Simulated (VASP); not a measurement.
# VAgO3 (C2/c) in VASP: electric field gradients with PBE

Aim: the electric field gradients of VAgO3 with PBE.

Everything below comes from runs of VASP 6.6.1. Logs are shortened: lines on timing, memory, paths and dates and some standing lists are left out, and cuts for length are marked.

## 1. The cell of the first run

The structure is monoclinic, space group C2/c (No. 15). Conventional cell: a = 10.518 Å, b = 9.894 Å, c = 5.472 Å, α = 90.00°, β = 102.33°, γ = 90.00°. V (site symmetry 1) has 4 O at 1.66 to 1.81 Å within 2.2 Å. Ag (site symmetry 2) has 6 O at 2.32 to 2.63 Å within 3.1 Å. Ag (site symmetry 2) has 6 O at 2.41 to 2.45 Å and 4 Ag at 3.24 to 3.26 Å within 3.3 Å. Within 2.2 Å of O (site symmetry 1) lie 1 V at 1.66 Å. O (site symmetry 1) has 2 V at 1.80 to 1.81 Å within 2.4 Å. O (site symmetry 1) has 1 V at 1.68 Å within 2.2 Å.

## 2. Electric field gradients, PBE

File INCAR:

```
SYSTEM = VAgO3
PREC = Accurate ; ENCUT = 520
EDIFF = 1E-8 ; ISMEAR = -1
SIGMA = 0.02 ; LREAL = Auto
LASPH = .True. ; NELM = 100
ALGO = Fast ; ISIF = 2
LWAVE = .False. ; LCHARG = .False.
GGA = PE ; LEFG = .True.
NBANDS = 100
```

File KPOINTS:

```
Automatic mesh
0
Gamma
  3 3 4
  0 0 0
```

File POSCAR:

```
VAgO3
1.0
    5.2587573136     -4.9471248800      0.0000000000
    5.2587573136      4.9471248800      0.0000000000
   -1.1688453876      0.0000000000      5.3454928179
V Ag O
4 4 12
Direct
    0.8912590300      0.7208013000      0.7167022500
    0.7208013000      0.8912590300      0.2167022500
    0.1087409700      0.2791987000      0.2832977500
    0.2791987000      0.1087409700      0.7832977500
    0.7676344800      0.2323655200      0.7500000000
    0.5881789100      0.4118210900      0.2500000000
    0.4118210900      0.5881789100      0.7500000000
    0.2323655200      0.7676344800      0.2500000000
    0.3581990400      0.9020982600      0.6504965400
    0.0880222400      0.1952163700      0.5711108300
    0.9119777600      0.8047836300      0.4288891700
    0.1952163700      0.0880222400      0.0711108300
    0.7336977100      0.5518244100      0.6568936400
    0.2663022900      0.4481755900      0.3431063600
    0.5518244100      0.7336977100      0.1568936400
    0.6418009600      0.0979017400      0.3495034600
    0.4481755900      0.2663022900      0.8431063600
    0.0979017400      0.6418009600      0.8495034600
    0.8047836300      0.9119777600      0.9288891700
    0.9020982600      0.3581990400      0.1504965400
```

Potentials or basis: VASP PAW PBE potentials, release 64 (V_sv, Ag, O).

Started as:

```sh
> cat potpaw_PBE.64/V_sv/POTCAR potpaw_PBE.64/Ag/POTCAR potpaw_PBE.64/O/POTCAR > POTCAR
> mpirun -np 1 vasp_std > vasp.out
```

OUTCAR:

```text
SYSTEM = VAgO3
   PREC = Accurate
   ENCUT = 520
   EDIFF = 1E-8
   ISMEAR = -1
   LREAL = Auto
   LASPH = .True.
   NELM = 100
   ISIF = 2
   GGA = PE

 ion  position               nearest neighbor table
   1  0.891  0.721  0.717-  18 1.66  13 1.68  11 1.80  19 1.81
   2  0.721  0.891  0.217-  16 1.66  15 1.68  19 1.80  11 1.81
   3  0.109  0.279  0.283-  20 1.66  14 1.68  10 1.80  12 1.81
   4  0.279  0.109  0.783-   9 1.66  17 1.68  12 1.80  10 1.81
   5  0.768  0.232  0.750-  16 2.32  20 2.32  17 2.43  13 2.43  19 2.63  10 2.63   6 3.26   6 3.26
                             7 3.52
   6  0.588  0.412  0.250-  13 2.41  17 2.41  16 2.41  20 2.41  15 2.45  14 2.45   7 3.24   7 3.24
                             5 3.26   5 3.26   8 3.52
   7  0.412  0.588  0.750-  14 2.41  15 2.41   9 2.41  18 2.41  17 2.45  13 2.45   6 3.24   6 3.24
                             8 3.26   8 3.26   5 3.52
   8  0.232  0.768  0.250-   9 2.32  18 2.32  15 2.43  14 2.43  12 2.63  11 2.63   7 3.26   7 3.26
                             6 3.52
   9  0.358  0.902  0.650-   4 1.66   8 2.32   7 2.41
  10  0.088  0.195  0.571-   3 1.80   4 1.81   5 2.63
  11  0.912  0.805  0.429-   1 1.80   2 1.81   8 2.63
  12  0.195  0.088  0.071-   4 1.80   3 1.81   8 2.63
  13  0.734  0.552  0.657-   1 1.68   6 2.41   5 2.43   7 2.45
  14  0.266  0.448  0.343-   3 1.68   7 2.41   8 2.43   6 2.45
  15  0.552  0.734  0.157-   2 1.68   7 2.41   8 2.43   6 2.45
  16  0.642  0.098  0.350-   2 1.66   5 2.32   6 2.41
  17  0.448  0.266  0.843-   4 1.68   6 2.41   5 2.43   7 2.45
  18  0.098  0.642  0.850-   1 1.66   8 2.32   7 2.41
  19  0.805  0.912  0.929-   2 1.80   1 1.81   5 2.63
  20  0.902  0.358  0.150-   3 1.66   5 2.32   6 2.41

  LATTYP: Found a base centered monoclinic cell.
 ALAT       =    10.5175146272
 B/A-ratio  =     0.9407402900
 C/A-ratio  =     0.5202551032
 COS(beta)  =    -0.2136129579

  Lattice vectors:

 A1 = (   5.2587573136,  -4.9471248800,   0.0000000000)
 A2 = (   5.2587573136,   4.9471248800,   0.0000000000)
 A3 = (  -1.1688453876,   0.0000000000,   5.3454928179)

Analysis of symmetry for initial positions (statically):
=====================================================================
 Subroutine PRICEL returns:
 Original cell was already a primitive cell.

 Routine SETGRP: Setting up the symmetry group for a
 base centered monoclinic supercell.

 Subroutine GETGRP returns: Found  4 space group operations
 (whereof  2 operations were pure point group operations)
 out of a pool of  4 trial point group operations.

The static configuration has the point symmetry S_2 .
 The point group associated with its full space group is C_2h.

Analysis of symmetry for dynamics (positions and initial velocities):
=====================================================================
 Subroutine PRICEL returns:
 Original cell was already a primitive cell.

 Routine SETGRP: Setting up the symmetry group for a
 base centered monoclinic supercell.

 Subroutine GETGRP returns: Found  4 space group operations
 (whereof  2 operations were pure point group operations)
 out of a pool of  4 trial point group operations.

The dynamic configuration has the point symmetry S_2 .
 The point group associated with its full space group is C_2h.

 Subroutine INISYM returns: Found  4 space group operations
 (whereof  2 operations are pure point group operations),
 and found     1 'primitive' translations

----------------------------------------------------------------------------------------

                                     Primitive cell

  volume of cell :     278.1338

  direct lattice vectors                    reciprocal lattice vectors
     5.258757314 -4.947124880  0.000000000     0.095079497 -0.101068805  0.020790082
     5.258757314  4.947124880  0.000000000     0.095079497  0.101068805  0.020790082
    -1.168845388  0.000000000  5.345492818     0.000000000  0.000000000  0.187073491

  length of vectors
     7.220011985  7.220011985  5.471790658     0.140311231  0.140311231  0.187073491

  position of ions in fractional coordinates (direct lattice)
[... 113 lines left out ...]
   TEBEG  =    0.0;   TEEND  =   0.0 temperature during run
   PSTRESS=    0.0 pullay stress
   NELECT =     168.0000    total number of electrons
   NUPDOWN=      -1.0000    fix difference up-down
   EMIN   =  10.00;   EMAX   =-10.00  energy-range for DOS
   EFERMI =   0.00;   METHOD = LEGACY
   ISMEAR =    -1;   SIGMA  =   0.02  broadening in eV -4-tet -1-fermi 0-gaus
   EFERMI_NEDOS =   21; number of points for ismear=-14 and -15
   IALGO  =     68    algorithm
   IMIX   =      4    mixing-type and parameters
     AMIX     =   0.40;   BMIX     =  1.00
     AMIX_MAG =   1.60;   BMIX_MAG =  1.00
  volume/ion in A,a.u.               =      13.91        93.85
  Fermi-wavevector in a.u.,A,eV,Ry     =   1.383864  2.615123 26.056231  1.915079
  Thomas-Fermi vector in A             =   2.508422
   LORBIT       =      0    0 simple, 1 ext, 2 COOP (PROOUT), +10 PAW based schemes
   GGA     = PE    functional components
   LHFCALC =     F    Hartree Fock is set to
   AEXX    =    0.0000 exact exchange contribution
   IVDW    =     0    specifies the selected vdW correction
   LEPSILON=     F    determine dielectric tensor
   LRPA    =     F    only Hartree local field effects (RPA)
 non-spin polarized calculation
 RMM-DIIS sequential band-by-band and
  energy-cutoff  :      520.00
  volume of cell :      278.13
 maximum number of plane-waves:      7518
 NGX is ok and might be reduce to    54
   NGX = 27   NGY = 27   NGZ = 21

 number of electron     168.0000021 magnetization

 Free energy of the ion-electron system (eV)
  ---------------------------------------------------
  ext. energy  EPLUGINS =         0.00000000
  ---------------------------------------------------
  free energy    TOTEN  =      -139.94471846 eV

  energy without entropy =     -139.94471846  energy(sigma->0) =     -139.94471846

 E-fermi :   3.5815     XC(G=0): -10.2028

 val. band max:        3.0058392052   @ k =   0.0000   0.0000   0.0000
 cond. band min:       4.7014643047   @ k =   0.0000   0.0000   0.0000
 fundamental gap:      1.6956250995
 Fermi energy:         3.5814683297

 k-point     1 :       0.0000    0.0000    0.0000
  band No.  band energies     occupation
      1     -61.7151      2.00000
      2     -61.7149      2.00000
      3     -61.7062      2.00000
      4     -61.7061      2.00000
      5     -35.7135      2.00000
      6     -35.7123      2.00000
[... 1375 lines left out ...]
     95       6.5240      0.00000
     96       6.5499      0.00000
 [bands above 96 left out]

------------------------ aborting loop because EDIFF is reached ----------------------------------------

  FORCE on cell =-STRESS in cart. coord.  units (eV):
  Direction    XX          YY          ZZ          XY          YZ          ZX
  --------------------------------------------------------------------------------------
  -------------------------------------------------------------------------------------
  Total        5.7658649      5.7492183      5.6179881      0.0000000      0.0000000     -0.0563933
  in kB       33.2140088     33.1181167     32.3621709      0.0000000      0.0000000     -0.3248510
  external PRESSURE =      32.8980988 kB  Pullay stress =       0.0000000 kB

 VOLUME and BASIS-vectors are now :
 -----------------------------------------------------------------------------
  energy-cutoff  :      520.00
  volume of cell :      278.13
      direct lattice vectors                 reciprocal lattice vectors
     5.258757314 -4.947124880  0.000000000     0.095079497 -0.101068805  0.020790082
     5.258757314  4.947124880  0.000000000     0.095079497  0.101068805  0.020790082
    -1.168845388  0.000000000  5.345492818     0.000000000  0.000000000  0.187073491

 POSITION                                       TOTAL-FORCE (eV/Angst)
 -----------------------------------------------------------------------------------
      7.63972     -0.84328      3.83113         0.060717      0.016641      0.034320
      8.22414      0.84328      1.15838         0.060717     -0.016641      0.034320
      1.70895      0.84328      1.51437        -0.060717     -0.016641     -0.034320
      1.12453     -0.84328      4.18711        -0.060717      0.016641     -0.034320
      4.38212     -2.64804      4.00912         0.000000     -0.022658     -0.000000
      4.96655     -0.87246      1.33637         0.000000     -0.009166     -0.000000
[... 12 lines left out ...]
      7.94230      0.53030      4.96537         0.040021      0.070932     -0.027141
      6.45169     -2.69074      0.80448        -0.002576      0.078459     -0.051421
 -----------------------------------------------------------------------------------
    total drift:                                0.000000      0.000000      0.000000

  FREE ENERGIE OF THE ION-ELECTRON SYSTEM (eV)
  ---------------------------------------------------
  free  energy   TOTEN  =      -139.9447184627 eV

  energy  without entropy=     -139.9447184627  energy(sigma->0) =     -139.94471846

 Electric field gradients (V/A^2)
---------------------------------------------------------------------
 ion       V_xx      V_yy      V_zz      V_xy      V_xz      V_yz
---------------------------------------------------------------------
   1     -16.097     3.763    12.334    21.275   -16.572    22.271
   2     -16.097     3.763    12.334   -21.275   -16.572   -22.271
   3     -16.097     3.763    12.334    21.275   -16.572    22.271
   4     -16.097     3.763    12.334   -21.275   -16.572   -22.271
   5       5.995    17.351   -23.346     0.000   -19.865    -0.000
   6      -5.436    -6.101    11.537     0.000   -13.782     0.000
[... 12 lines left out ...]
  19     -15.483     9.920     5.563    11.431   -20.171    14.885
  20     -15.125    -8.820    23.945   -29.321    12.641     8.583
---------------------------------------------------------------------

 Electric field gradients after diagonalization (V/A^2)
 (convention: |V_zz| > |V_xx| > |V_yy|)
----------------------------------------------------------------------
 ion       V_xx      V_yy      V_zz     asymmetry (V_yy - V_xx)/ V_zz
----------------------------------------------------------------------
   1      30.747    11.588   -42.334       0.453
   2      30.747    11.588   -42.334       0.453
   3      30.747    11.588   -42.334       0.453
   4      30.747    11.588   -42.334       0.453
   5      17.351    16.019   -33.371       0.040
   6     -13.135    -6.101    19.236       0.366
[... 12 lines left out ...]
  19      23.701    11.003   -34.705       0.366
  20      27.679    17.121   -44.800       0.236
----------------------------------------------------------------------

           NMR quadrupolar parameters

 Cq : quadrupolar parameter    Cq=e*Q*V_zz/h
 eta: asymmetry parameters     (V_yy - V_xx)/ V_zz
 Q  : nuclear electric quadrupole moment in mb (millibarn)
----------------------------------------------------------------------
 ion       Cq(MHz)       eta       Q (mb)
----------------------------------------------------------------------
   1      -0.102       0.453       1.000
   2      -0.102       0.453       1.000
   3      -0.102       0.453       1.000
   4      -0.102       0.453       1.000
   5      -0.081       0.040       1.000
   6       0.047       0.366       1.000
[... 12 lines left out ...]
  19      -0.084       0.366       1.000
  20      -0.108       0.236       1.000
----------------------------------------------------------------------
```

It took 15 min on 1 thread of Intel Xeon Platinum 8488C (Sapphire Rapids), shared host; peak memory 0.5 GiB.

What came out:

```yaml
Free_energy: -139.9447 eV
Pressure: 3.3 GPa
Largest_force: 0.099 eV/Å
Band_gap_on_the_k_mesh: 1.70 eV
Largest_electric_field_gradient_by_atom: V -42.3; Ag -33.4, +19.2 (each value once); O -44.8, -34.7, -31.3 (each value once) V/Å²
```

Forces on the atoms (eV/Å):
```
V    0.061  0.017  0.034
V    0.061 -0.017  0.034
V   -0.061 -0.017 -0.034
V   -0.061  0.017 -0.034
Ag   0.000 -0.023  0.000
Ag   0.000 -0.009  0.000
Ag   0.000  0.009  0.000
Ag   0.000  0.023  0.000
O   -0.003 -0.078 -0.051
O   -0.040  0.071  0.027
O    0.040 -0.071 -0.027
O   -0.040 -0.071  0.027
O   -0.096 -0.017 -0.016
O    0.096  0.017  0.016
O   -0.096  0.017 -0.016
O    0.003  0.078  0.051
O    0.096 -0.017  0.016
O    0.003 -0.078  0.051
O    0.040  0.071 -0.027
O   -0.003  0.078 -0.051
```

Levels at points of the mesh, in eV from the valence-band top:
| k point | band 81 | band 82 | band 83 | band 84 | band 85 | band 86 | band 87 | band 88 |
| --- | --- | --- | --- | --- | --- | --- | --- | --- |
| (0.00, 0.00, 0.00) | -0.33 | -0.32 | -0.28 | 0.00 | 1.70 | 1.87 | 1.94 | 2.04 |
| (0.00, 0.00, 0.50) | -0.35 | -0.35 | -0.27 | -0.27 | 2.07 | 2.07 | 2.17 | 2.17 |

Electric field gradients, principal values (V/Å²):
```csv
atom,least,middle,greatest (by size)
1 V,11.588,30.747,-42.334
2 V,11.588,30.747,-42.334
3 V,11.588,30.747,-42.334
4 V,11.588,30.747,-42.334
5 Ag,16.019,17.351,-33.371
6 Ag,-6.101,-13.135,19.236
7 Ag,-6.101,-13.135,19.236
8 Ag,16.019,17.351,-33.371
9 O,17.121,27.679,-44.800
10 O,11.003,23.701,-34.705
11 O,11.003,23.701,-34.705
12 O,11.003,23.701,-34.705
13 O,14.603,16.741,-31.344
14 O,14.603,16.741,-31.344
15 O,14.603,16.741,-31.344
16 O,17.121,27.679,-44.800
17 O,14.603,16.741,-31.344
18 O,17.121,27.679,-44.800
19 O,11.003,23.701,-34.705
20 O,17.121,27.679,-44.800
```

Caveat: the cell stands under pressure; without QUAD_EFG the Cq values of the log hold for a quadrupole moment of 1 mb, not for the nuclei. A k mesh can miss the band edges.
